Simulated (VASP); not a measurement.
# SrC2 (R-3m) in VASP: a series of runs, part 2 of 2

VASP 6.6.1.

## (4) Single point, PBEsol

File INCAR:

```
SYSTEM = SrC2
ALGO = Normal
EDIFF = 1E-6
ENCUT = 520
GGA = PS
ISIF = 2
ISMEAR = 0
LASPH = .True.
LCHARG = .False.
LREAL = .False.
LWAVE = .False.
NBANDS = 16
NELM = 100
PREC = Accurate
SIGMA = 0.05
```

File KPOINTS:

```
k-points
0
Gamma
  9 9 9
  0 0 0
```

File POSCAR:

```
SrC2
1.0
    2.7117067993      1.5656046506      1.9878213874
   -2.7117067993      1.5656046506      1.9878213874
    0.0000000000     -3.1312093010      1.9878213874
Sr C
1 2
Direct
    0.0000000000      0.0000000000      0.0000000000
    0.5915580000      0.5915580000      0.5915580000
    0.4084420000      0.4084420000      0.4084420000
```

Potentials or basis: VASP PAW PBE potentials, release 64 (Sr_sv, C).

Launch:

```sh
$ cat potpaw_PBE.64/Sr_sv/POTCAR potpaw_PBE.64/C/POTCAR > POTCAR
$ mpirun -np 1 vasp_std > vasp.out
```

OUTCAR:

```text
SYSTEM = SrC2
   EDIFF = 1E-6
   ENCUT = 520
   GGA = PS
   ISIF = 2
   ISMEAR = 0
   LASPH = .True.
   LREAL = .False.
   NELM = 100
   PREC = Accurate

 ion  position               nearest neighbor table
   1  0.000  0.000  0.000-   2 2.44   3 2.44   2 3.16   2 3.16   3 3.16   3 3.16   2 3.16   3 3.16
                             2 3.49   3 3.49   2 3.49   3 3.49   2 3.49   3 3.49   2 3.53   3 3.53
   2  0.592  0.592  0.592-   3 1.09   1 2.44   1 3.16   1 3.16   1 3.16   1 3.49   1 3.49   1 3.49
                             1 3.53
   3  0.408  0.408  0.408-   2 1.09   1 2.44   1 3.16   1 3.16   1 3.16   1 3.49   1 3.49   1 3.49
                             1 3.53

  LATTYP: Found a trigonal (rhomboedric) cell.
 ALAT       =     3.7088954630
 COS(alpha) =    -0.0691195481

  Lattice vectors:

 A1 = (   2.7117067993,   1.5656046506,   1.9878213874)
 A2 = (  -2.7117067993,   1.5656046506,   1.9878213874)
 A3 = (   0.0000000000,  -3.1312093010,   1.9878213874)

Analysis of symmetry for initial positions (statically):
=====================================================================
 Subroutine PRICEL returns:
 Original cell was already a primitive cell.

 Routine SETGRP: Setting up the symmetry group for a
 trigonal (rhombohedral) supercell.

 Subroutine GETGRP returns: Found 12 space group operations
 (whereof 12 operations were pure point group operations)
 out of a pool of 12 trial point group operations.

The static configuration has the point symmetry D_3d.

Analysis of symmetry for dynamics (positions and initial velocities):
=====================================================================
 Subroutine PRICEL returns:
 Original cell was already a primitive cell.

 Routine SETGRP: Setting up the symmetry group for a
 trigonal (rhombohedral) supercell.

 Subroutine GETGRP returns: Found 12 space group operations
 (whereof 12 operations were pure point group operations)
 out of a pool of 12 trial point group operations.

[... 121 lines left out ...]
     AMIX     =   0.40;   BMIX     =  1.00
     AMIX_MAG =   1.60;   BMIX_MAG =  1.00
  volume/ion in A,a.u.               =      16.88       113.90
  Fermi-wavevector in a.u.,A,eV,Ry     =   1.159706  2.191526 18.298716  1.344918
  Thomas-Fermi vector in A             =   2.296296
   LORBIT       =      0    0 simple, 1 ext, 2 COOP (PROOUT), +10 PAW based schemes
   GGA     = PS    functional components
   LHFCALC =     F    Hartree Fock is set to
   AEXX    =    0.0000 exact exchange contribution
   IVDW    =     0    specifies the selected vdW correction
   LEPSILON=     F    determine dielectric tensor
   LRPA    =     F    only Hartree local field effects (RPA)
 non-spin polarized calculation
 Gauss-broadening in eV      SIGMA  =   0.05
  energy-cutoff  :      520.00
  volume of cell :       50.64
 maximum number of plane-waves:      1382
   NGX = 13   NGY = 13   NGZ = 13

 number of electron      17.9999999 magnetization

 Free energy of the ion-electron system (eV)
  ---------------------------------------------------
  ext. energy  EPLUGINS =         0.00000000
  ---------------------------------------------------
  free energy    TOTEN  =       -18.19869614 eV

  energy without entropy =      -18.19869614  energy(sigma->0) =      -18.19869614

 E-fermi :   2.4339     XC(G=0):  -9.6081

 val. band max:        2.0989925114   @ k =  -0.4444   0.4444   0.4444
 cond. band min:       3.7087919123   @ k =   0.0000   0.0000   0.0000
 fundamental gap:      1.6097994009
 Fermi energy:         2.4339440159

 k-point     1 :       0.0000    0.0000    0.0000
  band No.  band energies     occupation
      1     -31.9443      2.00000
      2     -13.8963      2.00000
      3     -13.8963      2.00000
      4     -13.8666      2.00000
      5     -11.5900      2.00000
      6      -0.9811      2.00000
[... 433 lines left out ...]
      3     -14.2542      2.00000
      4     -13.7940      2.00000
      5     -11.2605      2.00000
      6      -1.2384      2.00000
[... 8 lines left out ...]
     15      11.3776      0.00000
     16      11.8457      0.00000

 [... further k-points ...]

------------------------ aborting loop because EDIFF is reached ----------------------------------------

  FORCE on cell =-STRESS in cart. coord.  units (eV):
  Direction    XX          YY          ZZ          XY          YZ          ZX
  --------------------------------------------------------------------------------------
  -------------------------------------------------------------------------------------
  Total       -1.5247614     -1.5247614     33.4404002      0.0000000      0.0000000      0.0000000
  in kB      -48.2457467    -48.2457467   1058.1046097      0.0000000      0.0000000      0.0000000
  external PRESSURE =     320.5377054 kB  Pullay stress =       0.0000000 kB

 VOLUME and BASIS-vectors are now :
 -----------------------------------------------------------------------------
  energy-cutoff  :      520.00
  volume of cell :       50.64
      direct lattice vectors                 reciprocal lattice vectors
     2.711706799  1.565604651  1.987821387     0.184385716  0.106455143  0.167687769
    -2.711706799  1.565604651  1.987821387    -0.184385716  0.106455143  0.167687769
     0.000000000 -3.131209301  1.987821387     0.000000000 -0.212910286  0.167687769

 POSITION                                       TOTAL-FORCE (eV/Angst)
 -----------------------------------------------------------------------------------
      0.00000      0.00000      0.00000        -0.000000      0.000000     -0.000000
      0.00000      0.00000      3.52773         0.000000      0.000000     20.668438
      0.00000      0.00000      2.43573         0.000000     -0.000000    -20.668438
 -----------------------------------------------------------------------------------
    total drift:                               -0.000000      0.000000      0.000000

  FREE ENERGIE OF THE ION-ELECTRON SYSTEM (eV)
  ---------------------------------------------------
  free  energy   TOTEN  =       -18.1986961357 eV

  energy  without entropy=      -18.1986961357  energy(sigma->0) =      -18.19869614
```

It used 86 s of CPU time on 1 thread of AMD EPYC 7R13 Processor (Zen 3) (shared host).

Results:

```yaml
Free_energy: -18.1987 eV
Pressure: 32.1 GPa
Largest_force: 20.668 eV/Å
Band_gap_on_the_k_mesh: 1.61 eV, indirect (least direct gap 3.33 eV)
```

Forces on the atoms (eV/Å):
```
Sr    0.000   0.000   0.000
C     0.000   0.000  20.668
C     0.000   0.000 -20.668
```

Caveat: the PAW data sets were made with another functional, which shifts forces and pressure a little. A k mesh can miss the band edges.

## (5) Overview

| cell | gap on the mesh (eV) | pressure (GPa) | largest force (eV/Å) |
| --- | --- | --- | --- |
| a = 3.738 Å, angles 81.4°, 3 atoms | 1.45 | -9.2 | 4.48 |
| a = 3.723 Å, angles 83.4°, 3 atoms | 1.58 | -6.4 | 2.52 |
| a = 3.709 Å, angles 94.0°, 3 atoms | 1.61 | 32.1 | 20.67 |

Alike in all rows: task single point; level PBEsol; potentials or basis VASP PAW PBE potentials, release 64 (Sr_sv, C); no spin polarisation; k mesh 9 × 9 × 9; cutoff (eV) 520; smearing gaussian 0.05 eV.

Caveats: the PAW data sets were made with another functional, which shifts forces and pressure a little.

Total energies depend on the potentials used, so only differences within one code and one set of settings carry meaning.
